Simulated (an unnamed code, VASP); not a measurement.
# Cross-check of MgO between VASP and the unnamed code, part 2 of 2

Aim: how closely do two programs agree when they are given the same cell, functional and k mesh?

VASP 6.6.1 and the unnamed code.

So far: The starting structure; VASP: band structure, HSE06; the unnamed code: band structure, HSE06.

### Step 4. Side by side

Known differences besides the PAW data sets themselves: exact exchange at q = 0 is treated differently, which shows on coarse meshes; VASP keeps PBE cores, the unnamed code makes them for the functional; the data sets hold 16 valence electrons in the unnamed code (default PAW (the set named soft_2) files) and 8 in VASP; the cutoff is 420 eV in the unnamed code and 520 eV in VASP; VASP takes a coarser grid for exact exchange (PRECFOCK = Fast). Total energies have different zeros and are not compared.

Compared:

```
                     quantity  unnamed  VASP  difference
gap over the path points (eV)   6.506  6.460      +0.045
```

Levels at points of the path, from each program's valence-band top (eV; 3 filled, then empty):

```
k (reciprocal lattice)                        unnamed                           VASP
     0.000 0.000 0.000      0.00 0.00 0.00 6.51 17.81      0.00 0.00 0.00 6.46 17.77
     0.500 0.000 0.500  -4.35 -1.46 -1.46 10.89 11.96  -4.39 -1.47 -1.47 10.87 11.87
     0.500 0.200 0.700  -3.55 -2.69 -1.85 12.97 13.95  -3.58 -2.71 -1.86 12.95 13.86
     0.400 0.350 0.750  -3.70 -2.88 -1.30 12.09 13.91  -3.72 -2.89 -1.31 12.06 13.84
     0.150 0.150 0.300   -2.45 -0.81 -0.28 9.19 14.40   -2.46 -0.82 -0.28 9.15 14.38
     0.200 0.200 0.200   -2.06 -0.26 -0.26 8.39 15.02   -2.06 -0.26 -0.26 8.35 15.00
     0.550 0.400 0.550  -4.59 -1.50 -0.85 10.74 14.66  -4.60 -1.50 -0.85 10.71 14.63
     0.600 0.250 0.650  -3.70 -2.88 -1.30 12.09 13.91  -3.72 -2.89 -1.31 12.06 13.84
     0.500 0.250 0.750  -3.15 -3.15 -1.89 13.70 13.70  -3.17 -3.17 -1.90 13.68 13.68
     0.500 0.500 0.500   -4.92 -0.71 -0.71 9.72 14.92   -4.93 -0.71 -0.71 9.69 14.89
```

Among the levels compared (up to four filled and three empty ones at each point), filled levels agree within 34 meV and empty ones within 88 meV.

### Step 5. VASP: band structure, B3LYP

The same path points are solved in both programs, so levels can be compared one by one.

INCAR

```
SYSTEM = MgO
PREC = Accurate
ENCUT = 520
EDIFF = 1E-06
NELM = 100
ISMEAR = 0
SIGMA = 0.02
LREAL = .FALSE.
ALGO = Normal
LHFCALC = .TRUE.
AEXX = 0.2
GGA = B3
AGGAX = 0.72
AGGAC = 0.81
ALDAC = 0.19
LASPH = .TRUE.
NBANDS = 10
PRECFOCK = Fast
HFRCUT = -1
LORBIT = 11
LWAVE = .FALSE.
LCHARG = .FALSE.
KPAR = 4
```

POSCAR

```
MgO
1.0
    0.0000000000      2.1060700000      2.1060700000
    2.1060700000      0.0000000000      2.1060700000
    2.1060700000      2.1060700000      0.0000000000
Mg O
1 1
Direct
    0.0000000000      0.0000000000      0.0000000000
    0.5000000000      0.5000000000      0.5000000000
```

KPOINTS

```
Automatic mesh
0
Gamma
6 6 6
0 0 0
```

KPOINTS_OPT

```
Line mode
6
Line-mode
Reciprocal
  0.00000000   0.00000000   0.00000000 GAMMA
  0.50000000   0.00000000   0.50000000 X

  0.50000000   0.00000000   0.50000000 X
  0.50000000   0.25000000   0.75000000 W

  0.50000000   0.25000000   0.75000000 W
  0.37500000   0.37500000   0.75000000 K

  0.37500000   0.37500000   0.75000000 K
  0.00000000   0.00000000   0.00000000 GAMMA

  0.00000000   0.00000000   0.00000000 GAMMA
  0.50000000   0.50000000   0.50000000 L

  0.50000000   0.50000000   0.50000000 L
  0.62500000   0.25000000   0.62500000 U

  0.62500000   0.25000000   0.62500000 U
  0.50000000   0.25000000   0.75000000 W

  0.50000000   0.25000000   0.75000000 W
  0.50000000   0.50000000   0.50000000 L

  0.50000000   0.50000000   0.50000000 L
  0.37500000   0.37500000   0.75000000 K

  0.62500000   0.25000000   0.62500000 U
  0.50000000   0.00000000   0.50000000 X
```

PAW data sets: Mg and O (PBE family, release 64).

Run with:

```
mpirun -np 4 vasp_std
```

Numbers of over 12 decimals in the logs are rounded to 6 here.

The log of the run:

```text
[banner, memory and clock lines left out]
running    4 mpi-ranks, on    1 nodes
[...]
|                                                                             |
|               ----> ADVICE to this user running VASP <----                  |
|                                                                             |
|     You enforced a specific xc type in the INCAR file but a different       |
|     [... a line on the potential file left out ...]
|     I HOPE YOU KNOW WHAT YOU ARE DOING!                                     |
|                                                                             |

 LDA part: xc-table for (Slater(with rela. corr.)+VWN3), standard interpolation
 found WAVECAR, reading the header
 POSCAR, INCAR and KPOINTS ok, starting setup
[...]
HFRCUT set to (new)   9.876533
 reading WAVECAR
 the WAVECAR file was read successfully
 initial charge from wavefunction
 entering main loop
       N       E                     dE             d eps       ncg     rms          rms(c)
[...]
DAV:   4    -0.138146756211E+02   -0.83443E-04   -0.89762E-05   326   0.102E-01    0.878E-02
DAV:   5    -0.138146420014E+02    0.33620E-04   -0.18544E-04   332   0.111E-01    0.385E-02
DAV:   6    -0.138146470376E+02   -0.50362E-05   -0.11538E-05   328   0.353E-02    0.217E-02
DAV:   7    -0.138146475517E+02   -0.51415E-06   -0.34372E-06   320   0.144E-02
   1 F= -.13814648E+02 E0= -.13814648E+02  d E =-.195120E-54
 Start KPOINTS_OPT (optional k-point list driver)
k-point batch [1-16\60]
       N       E                     dE             ncg
DAV:   1    -0.432861857509E+02   -0.52718E+04      376
DAV:   2    -0.481479799961E+03   -0.43819E+03      364
DAV:   3    -0.492707356537E+03   -0.11228E+02      368
DAV:   4    -0.492784853214E+03   -0.77497E-01      360
DAV:   5    -0.492785028078E+03   -0.17486E-03      368
DAV:   6    -0.492785028877E+03   -0.79937E-06      382
[...]
k-point batch [49-60\60]
       N       E                     dE             ncg
DAV:   1     0.127635653083E+04   -0.44891E+04      296
DAV:   2     0.983658568461E+03   -0.29270E+03      262
DAV:   3     0.976288498216E+03   -0.73701E+01      280
DAV:   4     0.976239398883E+03   -0.49099E-01      280
DAV:   5     0.976239283192E+03   -0.11569E-03      288
DAV:   6     0.976239282720E+03   -0.47217E-06      280
```

From OUTCAR (step 5):

```text
 POSITION                                       TOTAL-FORCE (eV/Angst)
 -----------------------------------------------------------------------------------
      0.00000      0.00000      0.00000        -0.000000     -0.000000     -0.000000
      2.10607      2.10607      2.10607         0.000000      0.000000      0.000000
 -----------------------------------------------------------------------------------
    total drift:                               -0.000000     -0.000000     -0.000000

  FREE ENERGIE OF THE ION-ELECTRON SYSTEM (eV)
  ---------------------------------------------------
  free  energy   TOTEN  =       -13.8146475517 eV

  energy  without entropy=      -13.8146475517  energy(sigma->0) =      -13.81464755

[... 2 parts as in an earlier step ...]

[... 1 further part left out ...]
[key lines of the parts left out:]
E-fermi :   2.1991
```

### Step 6. The unnamed code: band structure, B3LYP

The same cell, functional (in two slightly different forms), mesh and smearing now go to the unnamed code, which takes its cutoff from its data sets.

input.yaml

```yaml
crystal:
  lattice:
    - [0.0, 2.10607, 2.10607]
    - [2.10607, 0.0, 2.10607]
    - [2.10607, 2.10607, 0.0]
  atoms:
    - { symbol: Mg, position: [0.0, 0.0, 0.0] }
    - { symbol: O, position: [0.5, 0.5, 0.5] }
hamiltonian:
  xc: b3lyp
  pseudopotentials: { kind: paw }
kpoints:
  mp_grid: { grid: [6, 6, 6] }
  band_path:
    path:
      - [0.0, 0.0, 0.0]
      - [0.5, 0.0, 0.5]
      - [0.5, 0.2, 0.7]
      - [0.4, 0.35, 0.75]
      - [0.15, 0.15, 0.3]
      - [0.2, 0.2, 0.2]
      - [0.55, 0.4, 0.55]
      - [0.6, 0.25, 0.65]
      - [0.5, 0.25, 0.75]
      - [0.5, 0.5, 0.5]
      - [0.375, 0.375, 0.75]
      - [0.5, 0.0, 0.5]
    npoints: 1
scf:
  occupations: { method: gaussian, width: 0.02 }
  n_extra_bands: 7
output:
  forces: true
  stress: true
  eigenvalues: true
  write_density: true
  write_potential: true
  elf: true
  volumetric_format: npy
```

Run with:

```
dft run input.yaml --threads 4 --pin off --max-ram 9216MiB --backend cpu --events-out ev --progress --plain --runs-dir out
```

The log of the run:

```text
[...]
Crystal: 2 atoms, lattice volume = 18.683 Å³
Basis set: ecut = 420 eV, 339 PW (Γ), exchange–correlation on 40×40×40 points (8 copies of the dense FFT grid, shifted against one another)
Bands: 15, of which v1, the nominal top of the filled ones, is band 8 counted from 1 (7 counted from 0)
Symmetry: 48 space group operations
[...]
k-points: 16 of 216
[...]
--- Band table (eV; the first three rows and the last of 16) ---
  k-point 0: bands = [... 4 lower, -11.4771, 6.9201, 6.9201, 6.9201, 13.9193, 25.0651, 25.0651, 25.0651, ... 3 higher]
  k-point 1: bands = [... 4 lower, -11.1753, 5.4082, 6.7333, 6.7333, 15.3484, 22.8406, 25.6616, 25.6616, ... 3 higher]
  k-point 2: bands = [... 4 lower, -10.5009, 3.1355, 6.3853, 6.3853, 16.9491, 21.7814, 25.8756, 25.8756, ... 3 higher]
  k-point 15: bands = [... 4 lower, -9.8392, 3.2513, 4.6034, 5.1708, 19.8993, 20.6331, 22.0067, 25.9348, ... 3 higher]
[key lines of the parts left out:]
Free energy (F): -2500.091440 eV
Fermi energy:    10.419727 eV
P = ⅓ Tr σ = 1.2515 GPa (12.515 kbar)
```

Elapsed: 7.9 s, on 4 threads of Arm Neoverse V2, shared host; peak memory 0.53 GiB.

### Step 7. Comparison

What differs besides the data sets and the points named for the pairs above, as far as they apply: VASP's log shows a relativistic correction to its local exchange, the unnamed code's none. Total energies have different zeros and are not compared.

The two programs side by side:

```
                     quantity  unnamed  VASP  difference
gap over the path points (eV)   6.999  6.975      +0.024
```

Levels at points of the path, from each program's valence-band top (eV; 3 filled, then empty):

```
k (reciprocal lattice)                        unnamed                           VASP
     0.000 0.000 0.000      0.00 0.00 0.00 7.00 18.14      0.00 0.00 0.00 6.97 18.16
     0.500 0.000 0.500  -4.21 -1.42 -1.42 11.48 12.22  -4.25 -1.43 -1.43 11.47 12.16
     0.500 0.200 0.700  -3.44 -2.61 -1.81 13.47 14.16  -3.47 -2.63 -1.82 13.46 14.11
     0.400 0.350 0.750  -3.58 -2.80 -1.27 12.59 14.15  -3.60 -2.81 -1.27 12.57 14.11
     0.150 0.150 0.300   -2.38 -0.79 -0.28 9.63 14.90   -2.39 -0.79 -0.28 9.60 14.90
     0.200 0.200 0.200   -2.00 -0.26 -0.26 8.85 15.50   -2.00 -0.26 -0.26 8.83 15.50
     0.550 0.400 0.550  -4.46 -1.45 -0.83 11.25 15.00  -4.48 -1.46 -0.83 11.23 14.98
     0.600 0.250 0.650  -3.58 -2.80 -1.27 12.59 14.15  -3.60 -2.81 -1.27 12.57 14.11
     0.500 0.250 0.750  -3.05 -3.05 -1.85 14.17 14.17  -3.07 -3.07 -1.86 14.16 14.16
     0.500 0.500 0.500  -4.79 -0.70 -0.70 10.27 15.22  -4.80 -0.70 -0.70 10.25 15.21
```

Among the levels compared (up to four filled and three empty ones at each point), filled levels agree within 31 meV and empty ones within 55 meV.

### Step 8. Summary of results

```
difference in gap over the path points (band structure, HSE06) : 0.045 eV
difference in gap over the path points (band structure, B3LYP) : 0.024 eV
```

In words: The difference in gap over the path points is 0.045 eV (band structure, HSE06), within the 0.08 eV picked in this series as the mark of a large difference. Differences of this kind measure data sets and numerical settings, not the functional's error against experiment.

[Lines on the potential files, build, host, timing and source positions are cut from VASP's logs without a mark.]

[Logs are printed without paths, hosts, clocks, repeated set-up lines and the standing remarks that a program may print on its own settings, such as how far it seeks lower states.]

[Hosts, paths, dates, database ids (printed as entryN), source tags and the programs' standing remarks are cut or masked in the printed files.]
